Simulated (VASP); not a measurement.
# Gap of BN, level by level

Wanted: bands and gap of BN from one functional after another. The levels: LDA, PBEsol, PBE, r2SCAN, TB-mBJ, SCAN, HSE06, B3LYP, r2SCAN-EpsX, r2SCANh and PBE0. LASPH is on for some levels and off for others; the table marks which. The start is a cell from a database of measured crystal structures.

Program: VASP 6.6.1. Level of theory: LDA; plane waves and PAW (B, N), in the first sound run; inputs show where later runs differ. Results are calculated unless marked as measured.

Most raw output is cut from this account.

### 1. The starting structure

Symmetry: P6_3/mmc, No. 194, hexagonal system. Conventional cell: a = 2.504 Å, b = 2.504 Å, c = 6.661 Å, α = 90.00°, β = 90.00°, γ = 120.00°. Nearest to B lie 3 N at 1.45 Å. N has 3 B at 1.45 Å nearest. Farther neighbours and most contacts between anions are not listed.

Structure file:

```xyz
4
Lattice="2.5040 0.0000 0.0000 -1.2520 2.1685 0.0000 0.0000 0.0000 6.6612" Properties=species:S:1:pos:R:3 pbc="T T T"
B     0.0000    1.4457    1.6653
B     1.2520    0.7228    4.9959
N     0.0000    1.4457    4.9959
N     1.2520    0.7228    1.6653
```

### 2. Bands with LDA

The mesh alone shows little of the dispersion and can miss band extrema, so KPOINTS_OPT adds a path through the symmetry points after the self-consistent cycle. LDA, the lowest rung, knows the local density alone.

File INCAR:

```
SYSTEM = BN
PREC = Accurate
ENCUT = 520
EDIFF = 1E-06
NELM = 100
ISMEAR = 0
SIGMA = 0.02
LREAL = .FALSE.
ALGO = Normal
GGA = CA
NBANDS = 22
LORBIT = 11
LWAVE = .FALSE.
LCHARG = .FALSE.
KPAR = 8
```

File POSCAR:

```
BN
1.0
    2.5039900000      0.0000000000      0.0000000000
   -1.2519950000      2.1685189508      0.0000000000
    0.0000000000      0.0000000000      6.6612000000
B N
2 2
Direct
    0.3333333333      0.6666666667      0.2500000000
    0.6666666667      0.3333333333      0.7500000000
    0.3333333333      0.6666666667      0.7500000000
    0.6666666667      0.3333333333      0.2500000000
```

File KPOINTS:

```
Automatic mesh
0
Gamma
6 6 2
0 0 0
```

File KPOINTS_OPT:

```
Line mode
16
Line-mode
Reciprocal
  0.00000000   0.00000000   0.00000000 GAMMA
  0.50000000   0.00000000   0.00000000 M

  0.50000000   0.00000000   0.00000000 M
  0.33333333   0.33333333   0.00000000 K

  0.33333333   0.33333333   0.00000000 K
  0.00000000   0.00000000   0.00000000 GAMMA

  0.00000000   0.00000000   0.00000000 GAMMA
  0.00000000   0.00000000   0.50000000 A

  0.00000000   0.00000000   0.50000000 A
  0.50000000   0.00000000   0.50000000 L

  0.50000000   0.00000000   0.50000000 L
  0.33333333   0.33333333   0.50000000 H

  0.33333333   0.33333333   0.50000000 H
  0.00000000   0.00000000   0.50000000 A

  0.50000000   0.00000000   0.50000000 L
  0.50000000   0.00000000   0.00000000 M

  0.33333333   0.33333333   0.00000000 K
  0.33333333   0.33333333   0.50000000 H
```

Potentials, in the order of the species: B and N (PBE family, release 64).

Launch:

```bash
$ mpirun -np 8 vasp_std
```

Run time: 11 s. Hardware: 8 MPI ranks of AMD EPYC 7R43, shared host; peak memory 0.93 GiB.

The PAW data sets were made with PBE, though LDA sets exist; this is a small mismatch. At this level the cell is under a tension of 3.7 GPa, so at these settings it is away from equilibrium.

This step gave:

```
SCF cycles                        : 13
electrons                         : 16
bands                             : 22
irreducible k-points              : 14
symmetry operations               : 24
free energy (TOTEN)               : -38.33 eV
Fermi energy                      : 2.122 eV
pressure                          : -3.716 GPa
metallic                          : no
least gap on mesh and path        : 4.046 eV
least direct gap on mesh and path : 4.505 eV
valence top at k                  : 0.3111, 0.3111, 0
conduction bottom at k            : 0.5, 0, 0
least direct gap at k             : 0.3333, 0.3333, 0.5
```

The electronic bands at the labelled points (eV, zero at the valence-band top; v1 is the highest filled band, c1 the lowest empty one):

| point | v4 | v3 | v2 | v1 | c1 | c2 | c3 | c4 |
| --- | --- | --- | --- | --- | --- | --- | --- | --- |
| Γ | -1.38 | -1.38 | -1.34 | -1.34 | 4.88 | 9.95 | 11.41 | 11.41 |
| 0.53 of the way | -4.49 | -3.15 | -3.09 | -2.54 | 6.92 | 8.25 | 8.79 | 10.43 |
| M | -4.20 | -4.13 | -1.51 | -0.48 | 4.05 | 5.48 | 9.44 | 9.92 |
| 0.53 of the way | -5.66 | -5.59 | -1.01 | -0.18 | 4.33 | 5.28 | 11.21 | 12.04 |
| K | -7.08 | -7.08 | -0.13 | -0.13 | 4.69 | 4.69 | 10.34 | 12.95 |
| 0.47 of the way | -4.23 | -4.18 | -3.90 | -2.04 | 7.69 | 7.84 | 7.91 | 12.20 |
| Γ | -1.38 | -1.38 | -1.34 | -1.34 | 4.88 | 9.95 | 11.41 | 11.41 |
| 0.47 of the way | -1.37 | -1.37 | -1.34 | -1.34 | 5.50 | 9.18 | 11.43 | 11.43 |
| A | -1.36 | -1.36 | -1.36 | -1.36 | 7.28 | 7.28 | 11.47 | 11.47 |
| 0.47 of the way | -3.98 | -3.98 | -2.84 | -2.84 | 7.97 | 7.97 | 10.35 | 10.35 |
| L | -4.16 | -4.16 | -0.97 | -0.97 | 4.53 | 4.53 | 9.88 | 9.88 |
| 0.47 of the way | -5.34 | -5.34 | -0.64 | -0.64 | 4.59 | 4.59 | 11.60 | 11.60 |
| H | -7.09 | -7.09 | -0.04 | -0.04 | 4.46 | 4.46 | 11.56 | 11.56 |
| 0.47 of the way | -4.21 | -4.21 | -3.04 | -3.04 | 7.51 | 7.51 | 10.65 | 10.65 |
| A | -1.36 | -1.36 | -1.36 | -1.36 | 7.28 | 7.28 | 11.47 | 11.47 |
| jump to L | -4.16 | -4.16 | -0.97 | -0.97 | 4.53 | 4.53 | 9.88 | 9.88 |
| 0.47 of the way | -4.19 | -4.14 | -1.33 | -0.63 | 4.15 | 5.10 | 9.65 | 9.93 |
| M | -4.20 | -4.13 | -1.51 | -0.48 | 4.05 | 5.48 | 9.44 | 9.92 |
| jump to K | -7.08 | -7.08 | -0.13 | -0.13 | 4.69 | 4.69 | 10.34 | 12.95 |
| 0.47 of the way | -7.08 | -7.08 | -0.09 | -0.09 | 4.59 | 4.59 | 10.62 | 12.88 |
| H | -7.09 | -7.09 | -0.04 | -0.04 | 4.46 | 4.46 | 11.56 | 11.56 |

Of the projections kept (B, N), the largest for each band there; the rest of the weight can lie on other orbitals:

| point | v4 | v3 | v2 | v1 | c1 | c2 | c3 | c4 |
| --- | --- | --- | --- | --- | --- | --- | --- | --- |
| Γ | N 0.70 | N 0.70 | N 0.70 | N 0.70 | N 1.00 | N 0.97 | B 0.82 | B 0.82 |
| M | N 0.59 | N 0.59 | N 0.82 | N 0.93 | B 0.99 | B 0.71 | B 0.52 | B 0.71 |
| K | B 0.52 | B 0.52 | N 0.99 | N 0.99 | B 0.94 | B 0.94 | - | N 0.80 |
| Γ | N 0.70 | N 0.70 | N 0.70 | N 0.70 | N 1.00 | N 0.97 | B 0.82 | B 0.82 |
| A | N 0.70 | N 0.70 | N 0.70 | N 0.70 | N 0.97 | N 0.97 | B 0.81 | B 0.81 |
| L | N 0.59 | N 0.59 | N 0.87 | N 0.87 | B 0.85 | B 0.85 | B 0.66 | B 0.66 |

The gap is 4.05 eV, indirect.

### 3. Bands with PBEsol

This step: PBEsol; plane waves and PAW (B, N) (VASP 6.6.1).

PBEsol restores the gradient expansion of exchange and is tuned for the cells of solids.

Edit INCAR of step 2 so:

```diff
@@ -9,3 +9,3 @@
 ALGO = Normal
-GGA = CA
+GGA = PS
 NBANDS = 22
```

POSCAR is that of step 2.

KPOINTS is that of step 2.

KPOINTS_OPT is that of step 2.

Launch:

```bash
$ mpirun -np 8 vasp_std
```

Wall time 12 s (8 MPI ranks); peak memory 1 GiB.

The PAW data sets were made with PBE, which is usual practice but a small mismatch for other functionals.

This step gave:

```
free energy (TOTEN)               : -36.56 eV
Fermi energy                      : 2.371 eV
pressure                          : 0.8219 GPa
least gap on mesh and path        : 4.120 eV
least direct gap on mesh and path : 4.562 eV
```

Electronic bands along the path, in eV, zero at the valence-band top; v1 is the highest filled band, c1 the lowest empty one:

| point | v4 | v3 | v2 | v1 | c1 | c2 | c3 | c4 |
| --- | --- | --- | --- | --- | --- | --- | --- | --- |
| Γ | -1.34 | -1.34 | -1.30 | -1.30 | 5.00 | 10.10 | 11.48 | 11.48 |
| 0.53 of the way | -4.46 | -3.12 | -3.06 | -2.54 | 7.05 | 8.34 | 8.87 | 10.40 |
| M | -4.16 | -4.10 | -1.50 | -0.48 | 4.12 | 5.52 | 9.41 | 9.86 |
| 0.53 of the way | -5.67 | -5.60 | -1.00 | -0.18 | 4.40 | 5.33 | 11.26 | 12.12 |
| K | -7.15 | -7.15 | -0.12 | -0.12 | 4.74 | 4.74 | 10.49 | 13.06 |
| 0.47 of the way | -4.22 | -4.17 | -3.87 | -2.04 | 7.83 | 7.91 | 7.99 | 12.26 |
| Γ | -1.34 | -1.34 | -1.30 | -1.30 | 5.00 | 10.10 | 11.48 | 11.48 |
| 0.47 of the way | -1.33 | -1.33 | -1.31 | -1.31 | 5.62 | 9.30 | 11.50 | 11.50 |
| A | -1.32 | -1.32 | -1.32 | -1.32 | 7.39 | 7.39 | 11.54 | 11.54 |
| 0.47 of the way | -3.96 | -3.96 | -2.80 | -2.80 | 8.08 | 8.08 | 10.37 | 10.37 |
| L | -4.13 | -4.13 | -0.97 | -0.97 | 4.59 | 4.59 | 9.82 | 9.82 |
| 0.47 of the way | -5.34 | -5.34 | -0.64 | -0.64 | 4.66 | 4.66 | 11.59 | 11.59 |
| H | -7.16 | -7.16 | -0.04 | -0.04 | 4.52 | 4.52 | 11.71 | 11.71 |
| 0.47 of the way | -4.20 | -4.20 | -3.02 | -3.02 | 7.60 | 7.60 | 10.75 | 10.75 |
| A | -1.32 | -1.32 | -1.32 | -1.32 | 7.39 | 7.39 | 11.54 | 11.54 |
| jump to L | -4.13 | -4.13 | -0.97 | -0.97 | 4.59 | 4.59 | 9.82 | 9.82 |
| 0.47 of the way | -4.15 | -4.11 | -1.32 | -0.63 | 4.23 | 5.16 | 9.61 | 9.87 |
| M | -4.16 | -4.10 | -1.50 | -0.48 | 4.12 | 5.52 | 9.41 | 9.86 |
| jump to K | -7.15 | -7.15 | -0.12 | -0.12 | 4.74 | 4.74 | 10.49 | 13.06 |
| 0.47 of the way | -7.16 | -7.16 | -0.09 | -0.09 | 4.64 | 4.64 | 10.77 | 13.06 |
| H | -7.16 | -7.16 | -0.04 | -0.04 | 4.52 | 4.52 | 11.71 | 11.71 |

Of the projections kept (B, N), the largest for each band there; the rest of the weight can lie on other orbitals:

| point | v4 | v3 | v2 | v1 | c1 | c2 | c3 | c4 |
| --- | --- | --- | --- | --- | --- | --- | --- | --- |
| Γ | N 0.70 | N 0.70 | N 0.70 | N 0.70 | N 1.00 | N 0.97 | B 0.82 | B 0.82 |
| M | N 0.59 | N 0.59 | N 0.82 | N 0.93 | B 0.99 | B 0.72 | B 0.54 | B 0.72 |
| K | B 0.53 | B 0.53 | N 0.99 | N 0.99 | B 0.94 | B 0.94 | - | N 0.80 |
| Γ | N 0.70 | N 0.70 | N 0.70 | N 0.70 | N 1.00 | N 0.97 | B 0.82 | B 0.82 |
| A | N 0.70 | N 0.70 | N 0.70 | N 0.70 | N 0.96 | N 0.96 | B 0.82 | B 0.82 |
| L | N 0.59 | N 0.59 | N 0.87 | N 0.87 | B 0.85 | B 0.85 | B 0.67 | B 0.67 |

The gap is 4.12 eV, indirect. Against LDA that is +0.07 eV; the cost is about the same.

### 4. Bands with PBE

This step: PBE; plane waves and PAW (B, N) (VASP 6.6.1).

PBE, the usual starting point, adds the gradient of the density.

Edit INCAR of step 3 so:

```diff
@@ -9,3 +9,3 @@
 ALGO = Normal
-GGA = PS
+GGA = PE
 NBANDS = 22
```

POSCAR is that of step 3.

KPOINTS is that of step 3.

KPOINTS_OPT is that of step 3.

Launch:

```bash
$ mpirun -np 8 vasp_std
```

Run time: 13 s. Hardware: 8 MPI ranks; peak memory 1 GiB; 91 s of CPU time.

At this level the cell is under a pressure of 3.5 GPa, so at these settings it is away from equilibrium.

The electronic bands at the labelled points (eV, zero at the valence-band top; v1 is the highest filled band, c1 the lowest empty one):

| point | v4 | v3 | v2 | v1 | c1 | c2 | c3 | c4 |
| --- | --- | --- | --- | --- | --- | --- | --- | --- |
| Γ | -1.36 | -1.36 | -1.33 | -1.33 | 5.20 | 10.24 | 11.52 | 11.52 |
| 0.53 of the way | -4.39 | -3.13 | -3.07 | -2.52 | 7.25 | 8.42 | 8.92 | 10.47 |
| M | -4.17 | -4.11 | -1.47 | -0.48 | 4.24 | 5.59 | 9.50 | 9.93 |
| 0.53 of the way | -5.68 | -5.60 | -0.98 | -0.18 | 4.49 | 5.38 | 11.38 | 12.20 |
| K | -7.18 | -7.18 | -0.12 | -0.12 | 4.80 | 4.80 | 10.76 | 13.18 |
| 0.47 of the way | -4.23 | -4.17 | -3.81 | -2.03 | 7.96 | 8.04 | 8.05 | 12.36 |
| Γ | -1.36 | -1.36 | -1.33 | -1.33 | 5.20 | 10.24 | 11.52 | 11.52 |
| 0.47 of the way | -1.36 | -1.36 | -1.33 | -1.33 | 5.81 | 9.45 | 11.53 | 11.53 |
| A | -1.35 | -1.35 | -1.35 | -1.35 | 7.55 | 7.55 | 11.58 | 11.58 |
| 0.47 of the way | -3.91 | -3.91 | -2.82 | -2.82 | 8.22 | 8.22 | 10.43 | 10.43 |
| L | -4.14 | -4.14 | -0.96 | -0.96 | 4.69 | 4.69 | 9.88 | 9.88 |
| 0.47 of the way | -5.35 | -5.35 | -0.63 | -0.63 | 4.75 | 4.75 | 11.66 | 11.66 |
| H | -7.19 | -7.19 | -0.04 | -0.04 | 4.60 | 4.60 | 11.98 | 11.98 |
| 0.47 of the way | -4.21 | -4.21 | -2.98 | -2.98 | 7.68 | 7.68 | 10.89 | 10.89 |
| A | -1.35 | -1.35 | -1.35 | -1.35 | 7.55 | 7.55 | 11.58 | 11.58 |
| jump to L | -4.14 | -4.14 | -0.96 | -0.96 | 4.69 | 4.69 | 9.88 | 9.88 |
| 0.47 of the way | -4.16 | -4.12 | -1.30 | -0.63 | 4.34 | 5.24 | 9.68 | 9.93 |
| M | -4.17 | -4.11 | -1.47 | -0.48 | 4.24 | 5.59 | 9.50 | 9.93 |
| jump to K | -7.18 | -7.18 | -0.12 | -0.12 | 4.80 | 4.80 | 10.76 | 13.18 |
| 0.47 of the way | -7.18 | -7.18 | -0.08 | -0.08 | 4.71 | 4.71 | 11.04 | 13.32 |
| H | -7.19 | -7.19 | -0.04 | -0.04 | 4.60 | 4.60 | 11.98 | 11.98 |

Of the projections kept (B, N), the largest for each band there; the rest of the weight can lie on other orbitals:

| point | v4 | v3 | v2 | v1 | c1 | c2 | c3 | c4 |
| --- | --- | --- | --- | --- | --- | --- | --- | --- |
| Γ | N 0.70 | N 0.70 | N 0.70 | N 0.70 | N 0.99 | N 0.96 | B 0.82 | B 0.82 |
| M | N 0.59 | N 0.59 | N 0.82 | N 0.92 | B 0.98 | B 0.73 | B 0.54 | B 0.72 |
| K | B 0.53 | B 0.53 | N 0.99 | N 0.99 | B 0.95 | B 0.95 | - | N 0.80 |
| Γ | N 0.70 | N 0.70 | N 0.70 | N 0.70 | N 0.99 | N 0.96 | B 0.82 | B 0.82 |
| A | N 0.70 | N 0.70 | N 0.70 | N 0.70 | N 0.96 | N 0.96 | B 0.82 | B 0.82 |
| L | N 0.59 | N 0.59 | N 0.87 | N 0.87 | B 0.85 | B 0.85 | B 0.67 | B 0.67 |

The gap is 4.23 eV, indirect. Against LDA that is +0.19 eV; the cost is about the same.

### 5. Bands with r2SCAN

This step: r2SCAN; plane waves and PAW (B, N) (VASP 6.6.1).

r2SCAN adds the kinetic-energy density, costs more than a GGA and is run with LASPH.

Edit INCAR of step 4 so:

```diff
@@ -9,3 +9,4 @@
 ALGO = Normal
-GGA = PE
+METAGGA = R2SCAN
+LASPH = .TRUE.
 NBANDS = 22
```

POSCAR is that of step 4.

KPOINTS is that of step 4.

KPOINTS_OPT is that of step 4.

Launch:

```bash
$ mpirun -np 8 vasp_std
```

Elapsed: 45 s, on 8 MPI ranks; peak memory 1.1 GiB; 5.6 min of CPU time.

The electronic bands at the labelled points (eV, zero at the valence-band top; v1 is the highest filled band, c1 the lowest empty one):

| point | v4 | v3 | v2 | v1 | c1 | c2 | c3 | c4 |
| --- | --- | --- | --- | --- | --- | --- | --- | --- |
| Γ | -1.39 | -1.39 | -1.36 | -1.36 | 5.57 | 11.00 | 12.26 | 12.26 |
| 0.53 of the way | -4.48 | -3.24 | -3.18 | -2.55 | 7.70 | 9.19 | 9.81 | 11.19 |
| M | -4.33 | -4.26 | -1.48 | -0.48 | 4.84 | 6.28 | 10.17 | 10.62 |
| 0.53 of the way | -5.90 | -5.82 | -0.98 | -0.18 | 5.16 | 6.10 | 12.11 | 13.00 |
| K | -7.50 | -7.50 | -0.12 | -0.12 | 5.54 | 5.54 | 11.20 | 14.01 |
| 0.47 of the way | -4.38 | -4.32 | -3.87 | -2.04 | 8.51 | 8.81 | 8.81 | 13.18 |
| Γ | -1.39 | -1.39 | -1.36 | -1.36 | 5.57 | 11.00 | 12.26 | 12.26 |
| 0.47 of the way | -1.39 | -1.39 | -1.36 | -1.36 | 6.21 | 10.10 | 12.27 | 12.27 |
| A | -1.37 | -1.37 | -1.37 | -1.37 | 8.05 | 8.05 | 12.32 | 12.32 |
| 0.47 of the way | -3.99 | -3.99 | -2.91 | -2.91 | 8.81 | 8.81 | 11.28 | 11.28 |
| L | -4.30 | -4.30 | -0.96 | -0.96 | 5.31 | 5.31 | 10.59 | 10.59 |
| 0.47 of the way | -5.56 | -5.56 | -0.63 | -0.63 | 5.40 | 5.40 | 12.46 | 12.46 |
| H | -7.51 | -7.51 | -0.04 | -0.04 | 5.31 | 5.31 | 12.47 | 12.47 |
| 0.47 of the way | -4.35 | -4.35 | -3.02 | -3.02 | 8.38 | 8.38 | 11.66 | 11.66 |
| A | -1.37 | -1.37 | -1.37 | -1.37 | 8.05 | 8.05 | 12.32 | 12.32 |
| jump to L | -4.30 | -4.30 | -0.96 | -0.96 | 5.31 | 5.31 | 10.59 | 10.59 |
| 0.47 of the way | -4.32 | -4.27 | -1.30 | -0.63 | 4.94 | 5.89 | 10.37 | 10.64 |
| M | -4.33 | -4.26 | -1.48 | -0.48 | 4.84 | 6.28 | 10.17 | 10.62 |
| jump to K | -7.50 | -7.50 | -0.12 | -0.12 | 5.54 | 5.54 | 11.20 | 14.01 |
| 0.47 of the way | -7.50 | -7.50 | -0.08 | -0.08 | 5.44 | 5.44 | 11.49 | 13.89 |
| H | -7.51 | -7.51 | -0.04 | -0.04 | 5.31 | 5.31 | 12.47 | 12.47 |

Of the projections kept (B, N), the largest for each band there; the rest of the weight can lie on other orbitals:

| point | v4 | v3 | v2 | v1 | c1 | c2 | c3 | c4 |
| --- | --- | --- | --- | --- | --- | --- | --- | --- |
| Γ | N 0.70 | N 0.70 | N 0.70 | N 0.70 | N 0.99 | N 0.97 | B 0.83 | B 0.83 |
| M | N 0.59 | N 0.59 | N 0.84 | N 0.93 | B 0.99 | B 0.74 | B 0.54 | B 0.72 |
| K | B 0.52 | B 0.52 | N 0.99 | N 0.99 | B 0.95 | B 0.95 | - | N 0.80 |
| Γ | N 0.70 | N 0.70 | N 0.70 | N 0.70 | N 0.99 | N 0.97 | B 0.83 | B 0.83 |
| A | N 0.70 | N 0.70 | N 0.70 | N 0.70 | N 0.96 | N 0.96 | B 0.82 | B 0.82 |
| L | N 0.59 | N 0.59 | N 0.88 | N 0.88 | B 0.87 | B 0.87 | B 0.67 | B 0.67 |

The gap is 4.84 eV, indirect. Against LDA that is +0.79 eV; this run took 3.9 times the core time.

### 6. Bands with TB-mBJ

This step: TB-mBJ; plane waves and PAW (B, N) (VASP 6.6.1).

TB-mBJ is a local potential fitted to gaps: it costs far less than a hybrid but gives no energy.

Edit INCAR of step 5 so:

```diff
@@ -4,3 +4,3 @@
 EDIFF = 1E-06
-NELM = 100
+NELM = 150
 ISMEAR = 0
@@ -9,3 +9,3 @@
 ALGO = Normal
-METAGGA = R2SCAN
+METAGGA = MBJ
 LASPH = .TRUE.
```

POSCAR is that of step 5.

KPOINTS is that of step 5.

KPOINTS_OPT is that of step 5.

Launch:

```bash
$ mpirun -np 8 vasp_std
```

Run time: 27 s. Hardware: 8 MPI ranks; peak memory 1.2 GiB.

This functional is a potential without an energy, so its energies, forces and stress mean nothing and are not read.

Electronic bands along the path, in eV, zero at the valence-band top; v1 is the highest filled band, c1 the lowest empty one:

| point | v4 | v3 | v2 | v1 | c1 | c2 | c3 | c4 |
| --- | --- | --- | --- | --- | --- | --- | --- | --- |
| Γ | -1.85 | -1.85 | -1.82 | -1.82 | 6.60 | 11.92 | 12.37 | 12.37 |
| 0.53 of the way | -3.84 | -3.51 | -3.46 | -2.21 | 8.64 | 9.99 | 10.65 | 11.30 |
| M | -4.52 | -4.47 | -1.20 | -0.40 | 6.00 | 7.19 | 10.50 | 10.74 |
| 0.53 of the way | -5.99 | -5.93 | -0.77 | -0.15 | 6.34 | 7.09 | 12.61 | 13.17 |
| K | -7.59 | -7.59 | -0.08 | -0.08 | 6.70 | 6.70 | 12.13 | 14.63 |
| 0.47 of the way | -4.55 | -4.51 | -3.29 | -1.75 | 9.46 | 9.56 | 9.73 | 13.17 |
| Γ | -1.85 | -1.85 | -1.82 | -1.82 | 6.60 | 11.92 | 12.37 | 12.37 |
| 0.47 of the way | -1.85 | -1.85 | -1.82 | -1.82 | 7.19 | 10.93 | 12.39 | 12.39 |
| A | -1.84 | -1.84 | -1.84 | -1.84 | 8.93 | 8.93 | 12.43 | 12.43 |
| 0.47 of the way | -3.46 | -3.46 | -3.22 | -3.22 | 9.60 | 9.60 | 11.62 | 11.62 |
| L | -4.49 | -4.49 | -0.79 | -0.79 | 6.36 | 6.36 | 10.76 | 10.76 |
| 0.47 of the way | -5.67 | -5.67 | -0.51 | -0.51 | 6.49 | 6.49 | 12.68 | 12.68 |
| H | -7.59 | -7.59 | -0.04 | -0.04 | 6.50 | 6.50 | 13.34 | 13.34 |
| 0.47 of the way | -4.53 | -4.53 | -2.57 | -2.57 | 9.18 | 9.18 | 12.56 | 12.56 |
| A | -1.84 | -1.84 | -1.84 | -1.84 | 8.93 | 8.93 | 12.43 | 12.43 |
| jump to L | -4.49 | -4.49 | -0.79 | -0.79 | 6.36 | 6.36 | 10.76 | 10.76 |
| 0.47 of the way | -4.51 | -4.47 | -1.06 | -0.53 | 6.07 | 6.85 | 10.64 | 10.77 |
| M | -4.52 | -4.47 | -1.20 | -0.40 | 6.00 | 7.19 | 10.50 | 10.74 |
| jump to K | -7.59 | -7.59 | -0.08 | -0.08 | 6.70 | 6.70 | 12.13 | 14.63 |
| 0.47 of the way | -7.59 | -7.59 | -0.06 | -0.06 | 6.61 | 6.61 | 12.41 | 14.72 |
| H | -7.59 | -7.59 | -0.04 | -0.04 | 6.50 | 6.50 | 13.34 | 13.34 |

Of the projections kept (B, N), the largest for each band there; the rest of the weight can lie on other orbitals:

| point | v4 | v3 | v2 | v1 | c1 | c2 | c3 | c4 |
| --- | --- | --- | --- | --- | --- | --- | --- | --- |
| Γ | N 0.69 | N 0.69 | N 0.69 | N 0.69 | N 0.98 | N 0.96 | B 0.83 | B 0.83 |
| M | N 0.59 | N 0.59 | N 0.88 | N 0.95 | B 0.99 | B 0.79 | B 0.60 | B 0.74 |
| K | B 0.53 | B 0.53 | N 0.99 | N 0.99 | B 0.96 | B 0.96 | - | N 0.76 |
| Γ | N 0.69 | N 0.69 | N 0.69 | N 0.69 | N 0.98 | N 0.96 | B 0.83 | B 0.83 |
| A | N 0.69 | N 0.69 | N 0.69 | N 0.69 | N 0.95 | N 0.95 | B 0.83 | B 0.83 |
| L | N 0.59 | N 0.59 | N 0.91 | N 0.91 | B 0.90 | B 0.90 | B 0.70 | B 0.70 |

The gap is 6.00 eV, indirect. Against LDA that is +1.95 eV; this run took 2.4 times the core time.

[end of part 1 of 3]

[Lines on the potential files, build, host, timing and source positions are cut from VASP's logs without a mark.]

[Logs are printed without paths, hosts, clocks, repeated set-up lines and the standing remarks that a program may print on its own settings, such as how far it seeks lower states.]

[Hosts, paths, dates, database ids (printed as entryN), source tags and the programs' standing remarks are cut or masked in the printed files.]

[A measured line is paired with the nearest computed mode of its activity, which favours agreement.]

[In band tables of VASP the shares of atoms and orbitals are scaled to a sum of 1 inside the atoms' spheres.]
